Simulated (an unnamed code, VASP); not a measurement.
**Cross-check of ZrO2 between VASP and the unnamed code**

Aim: how closely do two programs agree when they are given the same cell, functional and k mesh? The cell is a member of a volume series, scaled by 0.92 from a relaxed one, so a pressure remains.

Main program and level: unnamed code; plane waves, with VASP 6.6.1 beside it; zone-centre phonons at LDA.

## (1) Set-up

Symmetry: P4_2/nmc, No. 137, tetragonal system. Conventional cell: a = 3.477 Å, b = 3.477 Å, c = 4.932 Å, α = 90.00°, β = 90.00°, γ = 90.00°. Nearest to Zr lie 8 O at 2.08 to 2.19 Å. Nearest to O lie 4 Zr at 2.08 to 2.19 Å. Farther neighbours and most contacts between anions are not listed.

## (2) the unnamed code: zone-centre phonons, LDA

The unnamed code runs on its default PAW (the set named soft_2) files.

Second derivatives magnify differences that forces hide, and they need a tight electronic threshold.

The input, input.yaml:

```yaml
crystal:
  lattice:
    - [3.4771988482, 0.0, 0.0]
    - [0.0, 3.4771988482, 0.0]
    - [0.0, 0.0, 4.9316185799]
  atoms:
    - { symbol: Zr, position: [0.0, 0.0, 0.0] }
    - { symbol: Zr, position: [0.5, 0.5, 0.5] }
    - { symbol: O, position: [0.0, 0.5, 0.2307589389] }
    - { symbol: O, position: [0.0, 0.5, 0.7307589389] }
    - { symbol: O, position: [0.5, 0.0, 0.2692410611] }
    - { symbol: O, position: [0.5, 0.0, 0.7692410611] }
hamiltonian:
  xc: lda
  pseudopotentials: { kind: paw }
kpoints:
  mp_grid: { grid: [6, 6, 4] }
scf:
  occupations: { method: gaussian, width: 0.03 }
phonons:
  method: dfpt
  qpoints: [[0, 0, 0]]
```

On the command line:

```console
$ dft run input.yaml --threads 4 --pin off --max-ram 9216MiB --backend cpu --events-out ev --progress --plain --runs-dir out
```

Numbers of over 12 decimals in the logs are rounded to 6 here.

The log of the run:

```text
zone centre: on kpoints.mp_grid the ground state, and the responses unless they are solved on pairs of k-points, stand on 48 of the mesh's 144 k-points, reduced under 4 symmetry operations, with k and −k counted as one. Each operation leaves every solved displacement unchanged or reverses it
Engine: dft, x86_64-unknown-linux-gnu
Pseudopotentials: kind: paw
Pseudopotential: Zr, paw, valence charge 12, recommended cutoff 420 eV (normal), Zr.paw
Pseudopotential: O, paw, valence charge 6, recommended cutoff 420 eV (normal), O.paw
Functional definition: SPW92
  exchange = slater_x
  correlation = pw_c
Crystal: 6 atoms, lattice volume = 59.628 Å³
Basis set: ecut = 420 eV, 1149 PW (Γ), exchange–correlation on 48×48×72 points (8 copies of the dense FFT grid, shifted against one another)
Bands: 30, of which v1, the nominal top of the filled ones, is band 24 counted from 1 (23 counted from 0)
Symmetry: 16 space group operations
k-points: 48 of 144 (irreducible under 4 space group operations, time reversal used)
Non-local potential: Zr, projectors of the file, l = 0: 3, l = 1: 2, l = 2: 2, l = 3: 2
Non-local potential: O, projectors of the file, l = 0: 2, l = 1: 2, l = 2: 1
PAW form: soft (Blöchl's): semilocal exchange-correlation on the pseudo side does not see the compensation charge
PAW frozen core: Zr, regenerated for the run's functional, and the local potential with it (the file was generated under x = pbe(κ = 0.804, μ = 0.219515), c = pbe(β = 0.066725))
PAW frozen core: O, regenerated for the run's functional, and the local potential with it (the file was generated under x = pbe(κ = 0.804, μ = 0.219515), c = pbe(β = 0.066725))
PAW one-centre angular grid: Zr, 590 points (default); XC on 64 Gauss nodes
PAW one-centre angular grid: O, 110 points (default); XC on 64 Gauss nodes
Initial density: superposition of atomic densities (neutral atoms: chi_scale 0, normalization atom), corrected by the library's trained network
Initial wavefunctions: pseudopotential atomic-orbital guess
Functional: x = slater, c = lda
SCF iter   1: F=—  HF=-10386.926793 eV  |F-HF|=—  |Δ(HF+E_count)|=         —  Δρ=1.75e-2  dr2=1.50e-1  ethr=1.77e-3  ⟨swp⟩=5.8  Hψ=5971  notcnv=0
preconditioner: auto → Resta (q_TF=auto, 2.631 Å⁻¹)  ε∞=4.5  [insulator: Δε(μ)=3.503 eV  Ē_g=17.088 eV  σ=0.030 eV  W_gap=1.00  n_scr=20 (ndim 8)  ℏωp=31.9 eV  f_vac=0.015  D(μ)=0.00/eV (n_scr^D=0)  ε∞_Penn≈4.5]
SCF iter   2: F=—  HF=-10386.889345 eV  |F-HF|=—  |Δ(HF+E_count)|=   3.74e-2  Δρ=4.78e-3  dr2=4.96e-3  ethr=3.13e-4  ⟨swp⟩=2.0  Hψ=2513  notcnv=0  defer=96
SCF iter   3: F=—  HF=-10386.888136 eV  |F-HF|=—  |Δ(HF+E_count)|=   1.21e-3  Δρ=2.39e-3  dr2=1.61e-3  ethr=1.03e-5  ⟨swp⟩=2.0  Hψ=2165  notcnv=0  defer=96
SCF iter   4: F=—  HF=-10386.887732 eV  |F-HF|=—  |Δ(HF+E_count)|=   4.04e-4  Δρ=5.67e-4  dr2=1.17e-4  ethr=3.36e-6  ⟨swp⟩=1.6  Hψ=1902  notcnv=0  defer=96
SCF iter   5: F=—  HF=-10386.887703 eV  |F-HF|=—  |Δ(HF+E_count)|=   2.91e-5  Δρ=7.00e-5  dr2=2.56e-6  ethr=2.43e-7  ⟨swp⟩=2.3  Hψ=2226  notcnv=0  defer=96
SCF iter   6: F=—  HF=-10386.887702 eV  |F-HF|=—  |Δ(HF+E_count)|=   1.31e-6  Δρ=4.83e-6  dr2=1.17e-8  ethr=5.34e-9  ⟨swp⟩=2.2  Hψ=2387  notcnv=0  defer=96
SCF iter   7: F=—  HF=-10386.887702 eV  |F-HF|=—  |Δ(HF+E_count)|=   4.18e-9  Δρ=5.27e-7  dr2=1.07e-10  ethr=2.43e-11  ⟨swp⟩=2.4  Hψ=2086  notcnv=0  defer=96
SCF iter   8: F=-10386.887702 eV  HF=-10386.887702 eV  |F-HF|=5.46e-12  |Δ(HF+E_count)|=  7.64e-11  Δρ=7.18e-8  dr2=1.66e-12  ethr=1.00e-12  ⟨swp⟩=10.1  Hψ=7528  notcnv=0
SCF 1 converged in 8 iterations: F = -10386.887702 eV  dr2 = 1.66e-12
  greatest PAW one-centre occupation: 0.997 electrons in one spin orbital (limit 2), on the Zr atom at site 1 (counted from 0), in its partial waves of l = 0
DFPT response loops at Γ: preconditioner auto → none (the input reference at scf.mixing.eps_inf says where Resta's filter doesn't serve); β = 0.50; Broyden in place of MSR1
SCF converged after 8 iterations
Free energy (F): -10386.887702 eV
Harris-Foulkes:  -10386.887702 eV  (|F-HF|=5.46e-12)
Internal energy: -10386.887702 eV  (E = F + TS)
E sigma→0 (E₀):  -10386.887702 eV
Fermi energy:    15.169090 eV
--- Per-component energies (eV) ---
  E_band       = -55.038507
  E_kinetic    = 1390.608824
  E_local      = -2135.442051  (includes V_loc(G=0)·N_el)
  E_nonlocal   = 359.374509
  E_hartree    = 705.431765
  E_xc         = -621.263357
  E_vxc        = -767.588459  (∫ρ·V_xc dr)
  E_paw        = -6286.295080  (= ΣΔE_a)
  E_vpaw       = -312.864962  (= ΣTr[D̂ρ^β])
  E_aug_tail   = 0.010084  (compensation charges beyond the density's cutoff)
  E_ewald      = -3800.440885
  E_core_change = 1.128488  (= ΣΔE_core)
  E_smearing   = -0.000000  (= −TS)
  E_closure    = -0.000000  (closes the sum)
  Σ components = -10386.887702   (vs F -10386.887702, Δ=0.00e0)
--- Band table (eV; the first three rows and the last of 48) ---
  k-point 0: bands = [... 20 lower, 12.8757, 12.8757, 12.8950, 13.2115, 17.0301, 17.3232, 17.5574, 18.7064, ... 2 higher]
  k-point 1: bands = [... 20 lower, 12.3590, 12.3590, 12.9353, 12.9353, 17.2320, 17.8125, 17.8174, 18.4036, ... 2 higher]
  k-point 2: bands = [... 20 lower, 12.8156, 12.8156, 12.9522, 12.9522, 17.7696, 17.7696, 18.1602, 18.1602, ... 2 higher]
  k-point 47: bands = [... 20 lower, 11.8623, 11.8623, 13.1818, 13.1818, 18.4182, 18.4182, 18.5291, 18.5291, ... 2 higher]
--- Phonons (Γ-DFPT): 5 representative perturbations + reference, on 48 of 144 k-points (Σ response iterations 15) ---
  k mesh reduced under 4 symmetry operations, with k and −k counted as one. Each operation leaves every solved displacement unchanged or reverses it
  ASR residual: 2.518e-5 → 0.000e0 eV/Å²; symmetrization residual: 4.508e-7 eV/Å²
  ASR residual per site (eV/Å²): 2.52e-5 2.52e-5 1.13e-5 1.13e-5 1.13e-5 1.13e-5
  Γ frequencies (cm⁻¹): 0.00 0.00 0.00 147.61 170.32 170.32 281.87 281.87 354.18 380.82 435.94 435.94 576.39 576.39 645.99 677.77 677.77 742.69
  non-analytic LO–TO correction: not included (Born effective charges unavailable; polar crystals: no LO–TO splitting at Γ)
--- Phonons (arbitrary-q DFPT): 1 explicit q-point ---
  q = [0, 0, 0] (of the zone-centre solve; hermiticity 2.96e-8, symmetrization 7.46e-15): -0.00 0.00 0.00 147.61 170.32 170.32 281.87 281.87 354.18 380.82 435.94 435.94 576.39 576.39 645.99 677.77 677.77 742.69
  sum rule: each row above includes the acoustic sum rule's correction from the zone centre's row sums; it moved no ω² by more than (0.44 cm⁻¹)²
```

Elapsed: 11 s, on 4 threads of Intel Xeon at 2.60GHz (Ice Lake), shared host; peak memory 0.68 GiB; 38 s of CPU time.

(Continued in part 2 of 2.)

[Lines on the potential files, build, host, timing and source positions are cut from VASP's logs without a mark.]

[Logs are printed without paths, hosts, clocks, repeated set-up lines and the standing remarks that a program may print on its own settings, such as how far it seeks lower states.]

[Hosts, paths, dates, database ids (printed as entryN), source tags and the programs' standing remarks are cut or masked in the printed files.]
